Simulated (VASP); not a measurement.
# SrClF: NMR shieldings, part 4 of 5

Wanted: the shieldings and field gradients at the nuclei of SrClF. The cell has space group P4/nmm. The start is a cell from a database of measured crystal structures.

VASP 6.6.1, plane waves and PAW; the level of theory is named at each step.

So far. Step 2 (Ground state): The cell has a gap of 5.61 eV on this mesh and a pressure of -4.1 GPa, which holds the misfit of the given cell and coordinates with this functional, and any error of cutoff, mesh and data sets. Spin-orbit coupling is left out, which can shift or reorder these edges. Forces of up to 0.19 eV/Å remain in these settings, with PBE data sets under LDA.

### 4. Cell stretched

Level of this step: chemical shifts by linear response (GIPAW), LDA; plane waves and PAW (Sr_sv, Cl, F) (VASP).

A changed volume shows how shieldings follow the bond lengths.

INCAR

```
SYSTEM = SrClF
PREC = Accurate
ENCUT = 560
EDIFF = 1E-09
NELM = 100
ISMEAR = 0
SIGMA = 0.01
LREAL = .FALSE.
ALGO = Normal
GGA = CA
NBANDS = 30
LWAVE = .FALSE.
LCHARG = .FALSE.
KPAR = 2
LCHIMAG = .TRUE.
LEFG = .TRUE.
DQ = 0.001
ICHIBARE = 1
LNMR_SYM_RED = .TRUE.
```

POSCAR

```
SrClF
1.0
    4.1801943842      0.0000000000      0.0000000000
    0.0000000000      4.1801943842      0.0000000000
    0.0000000000      0.0000000000      7.0494618158
Sr Cl F
2 2 2
Direct
    0.5000000000      0.0000000000      0.2015000000
    0.0000000000      0.5000000000      0.7985000000
    0.5000000000      0.0000000000      0.6429000000
    0.0000000000      0.5000000000      0.3571000000
    0.0000000000      0.0000000000      0.0000000000
    0.5000000000      0.5000000000      0.0000000000
```

KPOINTS

```
Automatic mesh
0
Gamma
6 6 4
0 0 0
```

The projector-augmented-wave data sets are Sr_sv, Cl and F (LDA family, release 64).

Run with:

```console
> mpirun -np 2 vasp_std
```

The log of the run:

```text
[... set-up lines as in an earlier step ...]
 entering main loop
       N       E                     dE             d eps       ncg     rms          rms(c)
DAV:   1     0.336345446776E+03    0.33635E+03   -0.24909E+04  1800   0.156E+03
DAV:   2    -0.118625215014E+02   -0.34821E+03   -0.33844E+03  2392   0.340E+02
DAV:   3    -0.339184000365E+02   -0.22056E+02   -0.21989E+02  2552   0.823E+01
DAV:   4    -0.347398842597E+02   -0.82148E+00   -0.82042E+00  2690   0.126E+01
DAV:   5    -0.347569368657E+02   -0.17053E-01   -0.17051E-01  2332   0.161E+00    0.199E+01
DAV:   6    -0.329899755152E+02    0.17670E+01   -0.82097E+00  2094   0.145E+01    0.157E+01
DAV:   7    -0.329094543574E+02    0.80521E-01   -0.60955E-01  2472   0.445E+00    0.673E+00
DAV:   8    -0.328797841377E+02    0.29670E-01   -0.60836E-02  2410   0.180E+00    0.713E-01
DAV:   9    -0.328793164551E+02    0.46768E-03   -0.19068E-02  2762   0.775E-01    0.374E-01
DAV:  10    -0.328792059319E+02    0.11052E-03   -0.29935E-03  2130   0.305E-01    0.117E-01
DAV:  11    -0.328791856244E+02    0.20308E-04   -0.39422E-04  2178   0.108E-01    0.670E-02
DAV:  12    -0.328791810703E+02    0.45541E-05   -0.26267E-05  2734   0.300E-02    0.227E-02
DAV:  13    -0.328791787666E+02    0.23037E-05   -0.15419E-05  2252   0.271E-02    0.476E-03
DAV:  14    -0.328791788371E+02   -0.70507E-07   -0.18256E-06  2310   0.791E-03    0.271E-03
DAV:  15    -0.328791788095E+02    0.27550E-07   -0.11331E-07  2580   0.199E-03    0.900E-04
DAV:  16    -0.328791788004E+02    0.91272E-08   -0.71448E-08  2372   0.175E-03    0.313E-04
DAV:  17    -0.328791788005E+02   -0.15871E-09   -0.85201E-09  2332   0.489E-04
ion   1
     0.0000000     0.0000000     0.0000000    -0.2258952    -0.0000000     0.0000000
     0.0000516     0.0000000     0.0000000    -0.2258952    -0.0000000     0.0000000
     0.0000711     0.0000000     0.0000000    -0.2258952    -0.0000000     0.0000000
     0.0000979     0.0000000     0.0000000    -0.2258952    -0.0000000     0.0000000
     0.0001348     0.0000000     0.0000000    -0.2258952    -0.0000000     0.0000000

     0.0000000     0.0000000     0.0000000    -2.5507054    -0.0000000     0.0000000
     0.0000516     0.0000000     0.0000000    -2.5505864    -0.0000000     0.0000000
     0.0000711     0.0000000     0.0000000    -2.5505225    -0.0000000     0.0000000
     0.0000979     0.0000000     0.0000000    -2.5504206    -0.0000000     0.0000000
     0.0001348     0.0000000     0.0000000    -2.5502591    -0.0000000     0.0000000

ion   2
     0.0000000    -0.0000000    -0.0000000    -0.2258952    -0.0000000    -0.0000000
     0.0000516    -0.0000000    -0.0000000    -0.2258952    -0.0000000    -0.0000000
     0.0000711    -0.0000000    -0.0000000    -0.2258952    -0.0000000    -0.0000000
     0.0000979    -0.0000000    -0.0000000    -0.2258952    -0.0000000    -0.0000000
     0.0001348    -0.0000000    -0.0000000    -0.2258952    -0.0000000    -0.0000000

     0.0000000    -0.0000000    -0.0000000    -2.5507054    -0.0000000    -0.0000000
     0.0000516    -0.0000000    -0.0000000    -2.5505864    -0.0000000    -0.0000000
     0.0000711    -0.0000000    -0.0000000    -2.5505225    -0.0000000    -0.0000000
     0.0000979    -0.0000000    -0.0000000    -2.5504206    -0.0000000    -0.0000000
     0.0001348    -0.0000000    -0.0000000    -2.5502591    -0.0000000    -0.0000000

ion   3
     0.0000000     0.0000000    -0.0000000     0.6868865    -0.0000000     0.0000000
     0.0000382     0.0000000    -0.0000000     0.6868865    -0.0000000     0.0000000
     0.0000526     0.0000000    -0.0000000     0.6868865    -0.0000000     0.0000000
     0.0000724     0.0000000    -0.0000000     0.6868865    -0.0000000     0.0000000
     0.0000997     0.0000000    -0.0000000     0.6868865    -0.0000000     0.0000000

     0.0000000     0.0000000    -0.0000000    11.2664221    -0.0000000     0.0000000
     0.0000382     0.0000000    -0.0000000    11.2663817    -0.0000000     0.0000000
     0.0000526     0.0000000    -0.0000000    11.2663574    -0.0000000     0.0000000
     0.0000724     0.0000000    -0.0000000    11.2663169    -0.0000000     0.0000000
     0.0000997     0.0000000    -0.0000000    11.2662503    -0.0000000     0.0000000

ion   4
     0.0000000     0.0000000    -0.0000000     0.6868865    -0.0000000    -0.0000000
     0.0000382     0.0000000    -0.0000000     0.6868865    -0.0000000    -0.0000000
     0.0000526     0.0000000    -0.0000000     0.6868865    -0.0000000    -0.0000000
     0.0000724     0.0000000    -0.0000000     0.6868865    -0.0000000    -0.0000000
     0.0000997     0.0000000    -0.0000000     0.6868865    -0.0000000    -0.0000000

     0.0000000     0.0000000    -0.0000000    11.2664221    -0.0000000    -0.0000000
     0.0000382     0.0000000    -0.0000000    11.2663817    -0.0000000    -0.0000000
     0.0000526     0.0000000    -0.0000000    11.2663574    -0.0000000    -0.0000000
     0.0000724     0.0000000    -0.0000000    11.2663169    -0.0000000    -0.0000000
     0.0000997     0.0000000    -0.0000000    11.2662503    -0.0000000    -0.0000000

ion   5
     0.0000000     0.0000000    -0.0000000    -0.7981115     0.0000000    -0.0000000
     0.0000310     0.0000000    -0.0000000    -0.7981115     0.0000000    -0.0000000
     0.0000427     0.0000000    -0.0000000    -0.7981115     0.0000000    -0.0000000
     0.0000588     0.0000000    -0.0000000    -0.7981114     0.0000000    -0.0000000
     0.0000810     0.0000000    -0.0000000    -0.7981114     0.0000000    -0.0000000

     0.0000000     0.0000000    -0.0000000    -2.9567164     0.0000000    -0.0000000
     0.0000310     0.0000000    -0.0000000    -2.9567153     0.0000000    -0.0000000
     0.0000427     0.0000000    -0.0000000    -2.9567146     0.0000000    -0.0000000
     0.0000588     0.0000000    -0.0000000    -2.9567134     0.0000000    -0.0000000
     0.0000810     0.0000000    -0.0000000    -2.9567113     0.0000000    -0.0000000

ion   6
     0.0000000     0.0000000    -0.0000000    -0.7981115     0.0000000     0.0000000
     0.0000310     0.0000000    -0.0000000    -0.7981115     0.0000000     0.0000000
     0.0000427     0.0000000    -0.0000000    -0.7981115     0.0000000     0.0000000
     0.0000588     0.0000000    -0.0000000    -0.7981114     0.0000000     0.0000000
     0.0000810     0.0000000    -0.0000000    -0.7981114     0.0000000     0.0000000

     0.0000000     0.0000000    -0.0000000    -2.9567164     0.0000000     0.0000000
     0.0000310     0.0000000    -0.0000000    -2.9567153     0.0000000     0.0000000
     0.0000427     0.0000000    -0.0000000    -2.9567146     0.0000000     0.0000000
     0.0000588     0.0000000    -0.0000000    -2.9567134     0.0000000     0.0000000
[...]
DAV:   3    -0.929744201724E+03   -0.15293E-04   -0.15293E-04  2510   0.497E-02
DAV:   4    -0.929744201971E+03   -0.24724E-06   -0.24721E-06  2540   0.703E-03
DAV:   5    -0.929744201980E+03   -0.87700E-08   -0.88975E-08  2518   0.938E-04
DAV:   6    -0.929744201980E+03   -0.10959E-09   -0.90147E-10  1530   0.118E-04
       N       E                     dE             d eps       ncg     rms
RMM:   1    -0.160358782630E+03   -0.16036E+03   -0.23296E+02  2739   0.627E+01
RMM:   2    -0.165707104943E+03   -0.53483E+01   -0.16744E+01  3354   0.112E+01
RMM:   3    -0.166037904776E+03   -0.33080E+00   -0.90297E-01  3388   0.226E+00
RMM:   4    -0.166056698752E+03   -0.18794E-01   -0.49380E-02  3418   0.463E-01
RMM:   5    -0.166057623702E+03   -0.92495E-03   -0.25820E-03  3464   0.108E-01
RMM:   6    -0.166057675224E+03   -0.51522E-04   -0.15829E-04  3419   0.231E-02
RMM:   7    -0.166057678099E+03   -0.28745E-05   -0.78477E-06  3232   0.519E-03
RMM:   8    -0.166057678252E+03   -0.15333E-06   -0.46196E-07  2685   0.111E-03
RMM:   9    -0.166057678262E+03   -0.98959E-08   -0.32015E-08  2070   0.295E-04
RMM:  10    -0.166057678262E+03   -0.54035E-09   -0.15391E-09  1481   0.913E-05
BDIR= 3  IDIR= 1  IQ=  0
DAV:   1    -0.929759919837E+03   -0.92976E+03   -0.83662E-10  1422   0.176E-04
DAV:   2    -0.929759919837E+03   -0.65484E-10   -0.12603E-10  1440   0.629E-05
       N       E                     dE             d eps       ncg     rms
RMM:   1    -0.160336392272E+03   -0.16034E+03   -0.23297E+02  2740   0.627E+01
RMM:   2    -0.165679493035E+03   -0.53431E+01   -0.16671E+01  3353   0.112E+01
RMM:   3    -0.166013680522E+03   -0.33419E+00   -0.91254E-01  3386   0.227E+00
RMM:   4    -0.166032585761E+03   -0.18905E-01   -0.48794E-02  3405   0.463E-01
RMM:   5    -0.166033520221E+03   -0.93446E-03   -0.26363E-03  3442   0.108E-01
RMM:   6    -0.166033572455E+03   -0.52234E-04   -0.15748E-04  3395   0.232E-02
RMM:   7    -0.166033575353E+03   -0.28983E-05   -0.79534E-06  3177   0.518E-03
RMM:   8    -0.166033575507E+03   -0.15366E-06   -0.45554E-07  2648   0.111E-03
RMM:   9    -0.166033575516E+03   -0.97801E-08   -0.31717E-08  2033   0.293E-04
RMM:  10    -0.166033575517E+03   -0.51881E-09   -0.14601E-09  1475   0.902E-05
BDIR= 3  IDIR= 1  IQ=  1
DAV:   1    -0.929774965972E+03   -0.92977E+03   -0.44433E-02  2082   0.113E+00
DAV:   2    -0.929775392632E+03   -0.42666E-03   -0.42666E-03  2492   0.305E-01
DAV:   3    -0.929775408262E+03   -0.15630E-04   -0.15630E-04  2518   0.502E-02
DAV:   4    -0.929775408511E+03   -0.24858E-06   -0.24859E-06  2538   0.709E-03
DAV:   5    -0.929775408520E+03   -0.89502E-08   -0.90809E-08  2520   0.945E-04
DAV:   6    -0.929775408520E+03   -0.34538E-09   -0.90971E-10  1536   0.119E-04
       N       E                     dE             d eps       ncg     rms
RMM:   1    -0.160318634430E+03   -0.16032E+03   -0.23296E+02  2741   0.627E+01
RMM:   2    -0.165655663394E+03   -0.53370E+01   -0.16629E+01  3352   0.112E+01
RMM:   3    -0.165988432683E+03   -0.33277E+00   -0.90843E-01  3385   0.227E+00
RMM:   4    -0.166007234412E+03   -0.18802E-01   -0.48541E-02  3414   0.462E-01
RMM:   5    -0.166008161674E+03   -0.92726E-03   -0.26169E-03  3465   0.108E-01
RMM:   6    -0.166008213489E+03   -0.51815E-04   -0.15673E-04  3418   0.232E-02
RMM:   7    -0.166008216374E+03   -0.28849E-05   -0.79324E-06  3230   0.518E-03
RMM:   8    -0.166008216526E+03   -0.15229E-06   -0.44741E-07  2680   0.110E-03
RMM:   9    -0.166008216536E+03   -0.95897E-08   -0.31354E-08  2071   0.291E-04
RMM:  10    -0.166008216537E+03   -0.51205E-09   -0.14790E-09  1481   0.906E-05
BDIR= 3  IDIR= 2  IQ= -1
DAV:   1    -0.929750120039E+03   -0.92975E+03   -0.42266E-02  2028   0.114E+00
DAV:   2    -0.929750519138E+03   -0.39910E-03   -0.39910E-03  2354   0.299E-01
DAV:   3    -0.929750538950E+03   -0.19812E-04   -0.19812E-04  2628   0.499E-02
DAV:   4    -0.929750539189E+03   -0.23913E-06   -0.23927E-06  2414   0.679E-03
DAV:   5    -0.929750539197E+03   -0.78464E-08   -0.78011E-08  2614   0.830E-04
DAV:   6    -0.929750539197E+03   -0.50136E-10   -0.66953E-10  1564   0.113E-04
       N       E                     dE             d eps       ncg     rms
RMM:   1    -0.155102572994E+03   -0.15510E+03   -0.20296E+02  2812   0.620E+01
RMM:   2    -0.159763299804E+03   -0.46607E+01   -0.15772E+01  3445   0.113E+01
RMM:   3    -0.160076553633E+03   -0.31325E+00   -0.81532E-01  3446   0.225E+00
RMM:   4    -0.160094706954E+03   -0.18153E-01   -0.48208E-02  3482   0.471E-01
RMM:   5    -0.160095589024E+03   -0.88207E-03   -0.23412E-03  3591   0.109E-01
RMM:   6    -0.160095638122E+03   -0.49098E-04   -0.15482E-04  3519   0.241E-02
RMM:   7    -0.160095641007E+03   -0.28851E-05   -0.79195E-06  3483   0.544E-03
RMM:   8    -0.160095641154E+03   -0.14697E-06   -0.43918E-07  2863   0.117E-03
RMM:   9    -0.160095641164E+03   -0.97674E-08   -0.32262E-08  2213   0.304E-04
RMM:  10    -0.160095641164E+03   -0.48195E-09   -0.12638E-09  1516   0.894E-05
BDIR= 3  IDIR= 2  IQ=  0
DAV:   1    -0.929759919837E+03   -0.92976E+03   -0.83534E-10  1422   0.176E-04
DAV:   2    -0.929759919837E+03    0.22169E-10   -0.12191E-10  1440   0.629E-05
       N       E                     dE             d eps       ncg     rms
RMM:   1    -0.155098174203E+03   -0.15510E+03   -0.20304E+02  2812   0.620E+01
RMM:   2    -0.159769572246E+03   -0.46714E+01   -0.15823E+01  3446   0.113E+01
RMM:   3    -0.160080846957E+03   -0.31127E+00   -0.80679E-01  3443   0.224E+00
RMM:   4    -0.160098775835E+03   -0.17929E-01   -0.48096E-02  3473   0.470E-01
RMM:   5    -0.160099661317E+03   -0.88548E-03   -0.23558E-03  3567   0.109E-01
RMM:   6    -0.160099710476E+03   -0.49159E-04   -0.15265E-04  3469   0.238E-02
RMM:   7    -0.160099713302E+03   -0.28260E-05   -0.78639E-06  3415   0.536E-03
RMM:   8    -0.160099713445E+03   -0.14275E-06   -0.42529E-07  2796   0.114E-03
RMM:   9    -0.160099713454E+03   -0.94398E-08   -0.30926E-08  2169   0.297E-04
RMM:  10    -0.160099713455E+03   -0.46879E-09   -0.12322E-09  1496   0.880E-05
BDIR= 3  IDIR= 2  IQ=  1
DAV:   1    -0.929769110328E+03   -0.92977E+03   -0.42272E-02  2040   0.114E+00
DAV:   2    -0.929769510055E+03   -0.39973E-03   -0.39973E-03  2360   0.299E-01
DAV:   3    -0.929769529631E+03   -0.19576E-04   -0.19576E-04  2640   0.495E-02
DAV:   4    -0.929769529870E+03   -0.23920E-06   -0.23921E-06  2420   0.676E-03
DAV:   5    -0.929769529878E+03   -0.77803E-08   -0.78332E-08  2618   0.824E-04
DAV:   6    -0.929769529878E+03   -0.24750E-09   -0.73734E-10  1572   0.115E-04
       N       E                     dE             d eps       ncg     rms
RMM:   1    -0.155099773918E+03   -0.15510E+03   -0.20305E+02  2812   0.620E+01
RMM:   2    -0.159772133502E+03   -0.46724E+01   -0.15830E+01  3446   0.113E+01
RMM:   3    -0.160083266477E+03   -0.31113E+00   -0.80626E-01  3446   0.224E+00
RMM:   4    -0.160101166336E+03   -0.17900E-01   -0.48094E-02  3482   0.470E-01
RMM:   5    -0.160102039078E+03   -0.87274E-03   -0.23107E-03  3592   0.109E-01
RMM:   6    -0.160102087969E+03   -0.48891E-04   -0.15425E-04  3520   0.240E-02
RMM:   7    -0.160102090823E+03   -0.28539E-05   -0.77977E-06  3486   0.539E-03
RMM:   8    -0.160102090969E+03   -0.14653E-06   -0.44041E-07  2863   0.116E-03
RMM:   9    -0.160102090979E+03   -0.96271E-08   -0.31317E-08  2209   0.301E-04
RMM:  10    -0.160102090979E+03   -0.48027E-09   -0.12702E-09  1519   0.891E-05
       N       E                     dE             d eps       ncg     rms
RLQ:   1    -0.152229053450E+01   -0.15223E+01   -0.23765E+00  2589   0.680E+00
RLQ:   2    -0.156717929000E+01   -0.44889E-01   -0.11374E-01  3012   0.764E-01
RLQ:   3    -0.156907588839E+01   -0.18966E-02   -0.56746E-03  3095   0.139E-01
RLQ:   4    -0.156918013968E+01   -0.10425E-03   -0.29905E-04  3129   0.301E-02
RLQ:   5    -0.156918461181E+01   -0.44721E-05   -0.12013E-05  2965   0.617E-03
RLQ:   6    -0.156918486913E+01   -0.25732E-06   -0.93922E-07  2577   0.140E-03
RLQ:   7    -0.156918488084E+01   -0.11718E-07   -0.27853E-08  1884   0.300E-04
RLQ:   8    -0.156918488146E+01   -0.61509E-09   -0.21513E-09  1268   0.957E-05
```

Run time: 25 min. Hardware: 2 MPI ranks of AMD EPYC 7R43, shared host; peak memory 1.4 GiB; 50 min of CPU time.

[end of part 4 of 5]

[Lines on the potential files, build, host, timing and source positions are cut from VASP's logs without a mark.]

[Logs are printed without paths, hosts, clocks, repeated set-up lines and the standing remarks that a program may print on its own settings, such as how far it seeks lower states.]

[Hosts, paths, dates, database ids (printed as entryN), source tags and the programs' standing remarks are cut or masked in the printed files.]
